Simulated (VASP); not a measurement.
# Na (P6_3/mmc) in VASP: a series of runs

The runs below take Na through single point, relaxation of shape and atoms at fixed volume, with PBEsol.

Program: VASP 6.6.1. These are calculated values, not measurements. Logs are shortened: lines on timing, memory, paths and dates and some standing lists are left out, and cuts for length are marked.

**1. The cell of the first run**

The structure is hexagonal, space group P6_3/mmc (No. 194). Conventional cell: a = 3.688 Å, b = 3.688 Å, c = 5.993 Å, α = 90.00°, β = 90.00°, γ = 120.00°. Within 4.8 Å of Na (site symmetry -6m2) lie 12 Na at 3.68 to 3.69 Å.

This isn't the form of Na at room conditions, which is bcc.

**2. Single point, PBEsol (35.30 Å³/atom)**

INCAR reads:

```
SYSTEM = Na
PREC = Accurate
ENCUT = 520
EDIFF = 1E-6
ISMEAR = 1
SIGMA = 0.2
LREAL = .False.
LASPH = .True.
NELM = 100
ALGO = Normal
ISIF = 2
LWAVE = .False.
LCHARG = .False.
GGA = PS
NBANDS = 14
```

KPOINTS reads:

```
Automatic mesh
0
Gamma
  15 15 8
  0 0 0
```

POSCAR reads:

```
Na
1.0
    3.6883640957      0.0000000000      0.0000000000
   -1.8441820478      3.1942170053      0.0000000000
    0.0000000000      0.0000000000      5.9930155750
Na
2
Direct
    0.3333333333      0.6666666667      0.2500000000
    0.6666666667      0.3333333333      0.7500000000
```

Potentials or basis: VASP PAW PBE potentials, release 64 (Na_pv).

On the command line:

```
$ cat potpaw_PBE.64/Na_pv/POTCAR > POTCAR
$ mpirun -np 1 vasp_std > vasp.out
```

OUTCAR:

```text
SYSTEM = Na
   PREC = Accurate
   ENCUT = 520
   EDIFF = 1E-6
   ISMEAR = 1
   LREAL = .False.
   LASPH = .True.
   NELM = 100
   ISIF = 2
   GGA = PS

 ion  position               nearest neighbor table
   1  0.333  0.667  0.250-
   2  0.667  0.333  0.750-

  LATTYP: Found a hexagonal cell.
 ALAT       =     3.6883640957
 C/A-ratio  =     1.6248438114

  Lattice vectors:

 A1 = (   3.6883640957,   0.0000000000,   0.0000000000)
 A2 = (  -1.8441820478,   3.1942170053,   0.0000000000)
 A3 = (   0.0000000000,   0.0000000000,   5.9930155750)

Analysis of symmetry for initial positions (statically):
=====================================================================
 Subroutine PRICEL returns:
 Original cell was already a primitive cell.

 Routine SETGRP: Setting up the symmetry group for a
 hexagonal supercell.

 Subroutine GETGRP returns: Found 24 space group operations
 (whereof 12 operations were pure point group operations)
 out of a pool of 24 trial point group operations.

The static configuration has the point symmetry D_3d.
 The point group associated with its full space group is D_6h.

Analysis of symmetry for dynamics (positions and initial velocities):
=====================================================================
 Subroutine PRICEL returns:
 Original cell was already a primitive cell.

 Routine SETGRP: Setting up the symmetry group for a
 hexagonal supercell.

 Subroutine GETGRP returns: Found 24 space group operations
 (whereof 12 operations were pure point group operations)
 out of a pool of 24 trial point group operations.

The dynamic configuration has the point symmetry D_3d.
 The point group associated with its full space group is D_6h.

 Subroutine INISYM returns: Found 24 space group operations
 (whereof 12 operations are pure point group operations),
 and found     1 'primitive' translations

----------------------------------------------------------------------------------------

                                     Primitive cell

  volume of cell :      70.6063

  direct lattice vectors                    reciprocal lattice vectors
     3.688364096  0.000000000  0.000000000     0.271122908  0.156532884  0.000000000
    -1.844182048  3.194217005  0.000000000     0.000000000  0.313065768  0.000000000
     0.000000000  0.000000000  5.993015575     0.000000000  0.000000000  0.166860905

  length of vectors
     3.688364096  3.688364096  5.993015575     0.313065768  0.313065768  0.166860905

  position of ions in fractional coordinates (direct lattice)
     0.333333333  0.666666667  0.250000000
     0.666666667  0.333333333  0.750000000

  ion indices of the primitive-cell ions
   primitive index   ion index
                 1           1
                 2           2

----------------------------------------------------------------------------------------

 KPOINTS: Automatic mesh

Automatic generation of k-mesh.
 Grid dimensions read from file:
 generate k-points for:   15   15    8

 Generating k-lattice:

  Cartesian coordinates                     Fractional coordinates (reciprocal lattice)
     0.018074861  0.010435526  0.000000000     0.066666667  0.000000000  0.000000000
     0.000000000  0.020871051  0.000000000     0.000000000  0.066666667  0.000000000
     0.000000000  0.000000000  0.020857613     0.000000000  0.000000000  0.125000000

  Length of vectors
     0.020871051  0.020871051  0.020857613

  Shift w.r.t. Gamma in fractional coordinates (k-lattice)
     0.000000000  0.000000000  0.000000000

 Subroutine IBZKPT returns following result:
 ===========================================

 Found    135 irreducible k-points:

 Following reciprocal coordinates:
            Coordinates               Weight
  0.000000  0.000000  0.000000      1.000000
  0.066667  0.000000  0.000000      6.000000
  0.133333  0.000000  0.000000      6.000000
  0.200000 -0.000000  0.000000      6.000000
  0.266667  0.000000  0.000000      6.000000
  0.333333  0.000000  0.000000      6.000000
[... 16 lines left out ...]
  0.333333  0.200000  0.000000     12.000000
  0.400000  0.200000  0.000000      6.000000
 [... further k-points ...]
   k-points           NKPTS =    135   k-points in BZ     NKDIM =    135   number of bands    NBANDS=     14
   number of dos      NEDOS =    301   number of ions     NIONS =      2
   total plane-waves  NPLWV =  37632
   dimension x,y,z NGX =    28 NGY =   28 NGZ =   48
   dimension x,y,z NGXF=    56 NGYF=   56 NGZF=   96
   ions per type =               2
   NGX,Y,Z   is equivalent  to a cutoff of  12.62, 12.62, 13.32 a.u.
   NGXF,Y,Z  is equivalent  to a cutoff of  25.24, 25.24, 26.63 a.u.
 SYSTEM =  Na
   PREC   = accura    normal or accurate (medium, high low for compatibility)
   ISTART =      0    job   : 0-new  1-cont  2-samecut
   ICHARG =      2    charge: 1-file 2-atom 10-const
   ISPIN  =      1    spin polarized calculation?
   LNONCOLLINEAR =      F non collinear calculations
   LSORBIT =      F    spin-orbit coupling
   LASPH  =      T    aspherical Exc in radial PAW
   ENCUT  =  520.0 eV  38.22 Ry    6.18 a.u.   6.86  6.86 11.14*2*pi/ulx,y,z
   NELM   =    100;   NELMIN=  2; NELMDL= -5     # of ELM steps
   EDIFF  = 0.1E-05   stopping-criterion for ELM
   LREAL  =      F    real-space projection
   EDIFFG = 0.1E-04   stopping-criterion for IOM
   NSW    =      0    number of steps for IOM
   IBRION =     -1    ionic relax: 0-MD 1-quasi-New 2-CG
   NFREE  =      0    steps in history (QN), initial steepest desc. (CG)
   ISIF   =      2    stress and relaxation
   ISYM   =      2    0-nonsym 1-usesym 2-fastsym
   POTIM  = 0.5000    time-step for ionic-motion
   TEBEG  =    0.0;   TEEND  =   0.0 temperature during run
   PSTRESS=    0.0 pullay stress
   NELECT =      14.0000    total number of electrons
   NUPDOWN=      -1.0000    fix difference up-down
   EMIN   =  10.00;   EMAX   =-10.00  energy-range for DOS
   EFERMI =   0.00;   METHOD = LEGACY
   ISMEAR =     1;   SIGMA  =   0.20  broadening in eV -4-tet -1-fermi 0-gaus
   EFERMI_NEDOS =   21; number of points for ismear=-14 and -15
   IALGO  =     38    algorithm
   IMIX   =      4    mixing-type and parameters
     AMIX     =   0.40;   BMIX     =  1.00
     AMIX_MAG =   1.60;   BMIX_MAG =  1.00
  volume/ion in A,a.u.               =      35.30       238.24
  Fermi-wavevector in a.u.,A,eV,Ry     =   0.954633  1.803994 12.399310  0.911324
  Thomas-Fermi vector in A             =   2.083397
   LORBIT       =      0    0 simple, 1 ext, 2 COOP (PROOUT), +10 PAW based schemes
   GGA     = PS    functional components
   LHFCALC =     F    Hartree Fock is set to
   AEXX    =    0.0000 exact exchange contribution
   IVDW    =     0    specifies the selected vdW correction
   LEPSILON=     F    determine dielectric tensor
   LRPA    =     F    only Hartree local field effects (RPA)
 non-spin polarized calculation
 Methfessel and Paxton  Order N= 1 SIGMA  =   0.20
  energy-cutoff  :      520.00
  volume of cell :       70.61
 maximum number of plane-waves:      1920
 NGX is ok and might be reduce to    28
   NGX = 13   NGY = 13   NGZ = 23

 number of electron      13.9999982 magnetization

 Free energy of the ion-electron system (eV)
  ---------------------------------------------------
  ext. energy  EPLUGINS =         0.00000000
  ---------------------------------------------------
  free energy    TOTEN  =        -2.79619466 eV

  energy without entropy =       -2.79481983  energy(sigma->0) =       -2.79573639

 E-fermi :   0.4596     XC(G=0):  -6.6312

 val. band max:        0.3453482411   @ k =   0.3333   0.2000   0.1250
 cond. band min:       0.4624704642   @ k =   0.0667   0.0667   0.1250
 fundamental gap:      0.1171222231
 Fermi energy:         0.4595731929

 k-point     1 :       0.0000    0.0000    0.0000
  band No.  band energies     occupation
      1     -24.3394      2.00000
      2     -24.3026      2.00000
      3     -24.3026      2.00000
      4     -24.2966      2.00000
      5     -24.2966      2.00000
      6     -24.2965      2.00000
      7      -2.9366      2.00000
      8       1.0199     -0.00054
      9       1.4955     -0.00000
     10      10.6583      0.00000
     11      10.6583      0.00000
     12      11.0821      0.00000
     13      11.0821      0.00000
     14      11.2009      0.00000

 k-point     2 :       0.0667    0.0000    0.0000
  band No.  band energies     occupation
      1     -24.3388      2.00000
      2     -24.3039      2.00000
      3     -24.3030      2.00000
      4     -24.2980      2.00000
      5     -24.2968      2.00000
      6     -24.2967      2.00000
      7      -2.8687      2.00000
      8       1.0796     -0.00011
      9       1.5612     -0.00000
     10       9.3540      0.00000
     11      10.0854      0.00000
     12      10.5638      0.00000
     13      11.7280      0.00000
     14      11.9594      0.00000

 k-point     3 :       0.1333    0.0000    0.0000
  band No.  band energies     occupation
      1     -24.3370      2.00000
      2     -24.3077      2.00000
      3     -24.3042      2.00000
      4     -24.3019      2.00000
      5     -24.2974      2.00000
      6     -24.2974      2.00000
      7      -2.6656      2.00000
      8       1.2589     -0.00000
      9       1.7564     -0.00000
     10       7.7966      0.00000
     11       9.4421      0.00000
     12       9.7423      0.00000
     13      11.2861      0.00000
     14      12.0386      0.00000
[... 324 lines left out ...]
 k-point    23 :       0.3333    0.2000    0.0000
  band No.  band energies     occupation
      1     -24.3300      2.00000
      2     -24.3245      2.00000
      3     -24.3191      2.00000
      4     -24.3166      2.00000
      5     -24.3088      2.00000
      6     -24.3077      2.00000
      7       0.2821      2.01827
      8       2.1424     -0.00000
      9       3.7866     -0.00000
     10       3.9729     -0.00000
     11       5.0511      0.00000
     12       5.8014      0.00000
     13       7.0721      0.00000
     14       7.6402      0.00000

 k-point    24 :       0.4000    0.2000    0.0000
  band No.  band energies     occupation
      1     -24.3310      2.00000
      2     -24.3244      2.00000
      3     -24.3179      2.00000
      4     -24.3175      2.00000
      5     -24.3093      2.00000
      6     -24.3089      2.00000
      7       1.0832     -0.00009
      8       1.2493     -0.00000
      9       3.7972     -0.00000
     10       4.8086      0.00000
     11       4.8413      0.00000
     12       5.3455      0.00000
     13       6.5939      0.00000
     14       7.5781      0.00000

 [... further k-points ...]
[... 5 lines left out ...]
  --------------------------------------------------------------------------------------
  -------------------------------------------------------------------------------------
  Total        0.1152193      0.1152193      0.1145724      0.0000000     -0.0000000      0.0000000
  in kB        2.6145217      2.6145217      2.5998412      0.0000000     -0.0000000      0.0000000
  external PRESSURE =       2.6096282 kB  Pullay stress =       0.0000000 kB

 VOLUME and BASIS-vectors are now :
 -----------------------------------------------------------------------------
  energy-cutoff  :      520.00
  volume of cell :       70.61
      direct lattice vectors                 reciprocal lattice vectors
     3.688364096  0.000000000  0.000000000     0.271122908  0.156532884  0.000000000
    -1.844182048  3.194217005  0.000000000     0.000000000  0.313065768  0.000000000
     0.000000000  0.000000000  5.993015575     0.000000000  0.000000000  0.166860905

 POSITION                                       TOTAL-FORCE (eV/Angst)
 -----------------------------------------------------------------------------------
     -0.00000      2.12948      1.49825         0.000000      0.000000      0.000000
      1.84418      1.06474      4.49476        -0.000000      0.000000      0.000000
 -----------------------------------------------------------------------------------
    total drift:                                0.000000     -0.000000      0.000000

  FREE ENERGIE OF THE ION-ELECTRON SYSTEM (eV)
  ---------------------------------------------------
  free  energy   TOTEN  =        -2.7961946641 eV

  energy  without entropy=       -2.7948198277  energy(sigma->0) =       -2.79573639
```

Run time: 29 s. Hardware: 1 thread of Intel Xeon 6975P-C (Granite Rapids), shared host; peak memory 0.23 GiB.

What came out:

```yaml
Free_energy: -2.7962 eV
Pressure: 0.3 GPa
Band_gap_on_the_k_mesh: zero (bands 7 and 8 overlap by 4.43 eV)
```

Caveat: the PAW data sets were made with another functional, which shifts forces and pressure a little.

**3. Relaxation of shape and atoms at fixed volume, PBEsol (35.30 Å³/atom)**

INCAR reads:

```
SYSTEM = Na
PREC     = Accurate       ! precision mode
ENCUT    = 600            ! plane-wave cutoff, eV
EDIFF    = 1E-7           ! SCF threshold, eV
ISMEAR   = 1              ! smearing method
SIGMA    = 0.2            ! smearing width, eV
LREAL    = .FALSE.        ! projectors in reciprocal space
LASPH    = .TRUE.         ! aspherical terms in the spheres
NELM     = 80             ! most SCF steps
ALGO     = Fast           ! electronic algorithm
ISIF     = 4              ! what is computed and relaxed
LWAVE    = .FALSE.        ! write WAVECAR
LCHARG   = .FALSE.        ! write CHGCAR
GGA      = PS             ! functional
IBRION   = 2              ! ionic algorithm
NSW      = 80             ! ionic steps
EDIFFG   = -0.001         ! ionic threshold
```

KPOINTS reads:

```
Automatic mesh
0
G
  15 15 8
  0 0 0
```

POSCAR is that of step 2.

Potentials or basis: VASP PAW PBE potentials, release 64 (Na_pv).

On the command line:

```
$ cat potpaw_PBE.64/Na_pv/POTCAR > POTCAR
$ mpirun -np 1 vasp_std > vasp.out
```

Wall time 53 s (1 thread of Intel Xeon 6975P-C (Granite Rapids), shared host); peak memory 0.25 GiB.

Results (log left out):

```yaml
Free_energy: -2.7963 eV
Pressure_after_relaxing: 0.2 GPa
Band_gap_on_the_k_mesh: zero (bands 7 and 8 overlap by 4.43 eV)
```

Final structure:
```cif
data_structure
_symmetry_space_group_name_H-M 'P 1'
_symmetry_Int_Tables_number 1
_cell_length_a 3.6884
_cell_length_b 3.6884
_cell_length_c 5.9930
_cell_angle_alpha 90.000
_cell_angle_beta 90.000
_cell_angle_gamma 120.000
_cell_volume 70.61
loop_
_atom_site_label
_atom_site_type_symbol
_atom_site_fract_x
_atom_site_fract_y
_atom_site_fract_z
_atom_site_occupancy
Na1 Na 0.33333 0.66667 0.25000 1
Na2 Na 0.66667 0.33333 0.75000 1
```

Levels at points of the mesh, in eV from the Fermi level:
```tsv
k point	band 5	band 6	band 7	band 8	band 9	band 10
(0.00, 0.00, 0.00)	-24.76	-24.76	-3.40	0.56	1.04	10.20
(0.00, 0.00, 0.50)	-24.76	-24.76	-2.32	-2.32	5.73	5.73
```

Caveat: the relaxation stopped at its first step, so nothing moved; the PAW data sets were made with another functional, which shifts forces and pressure a little.
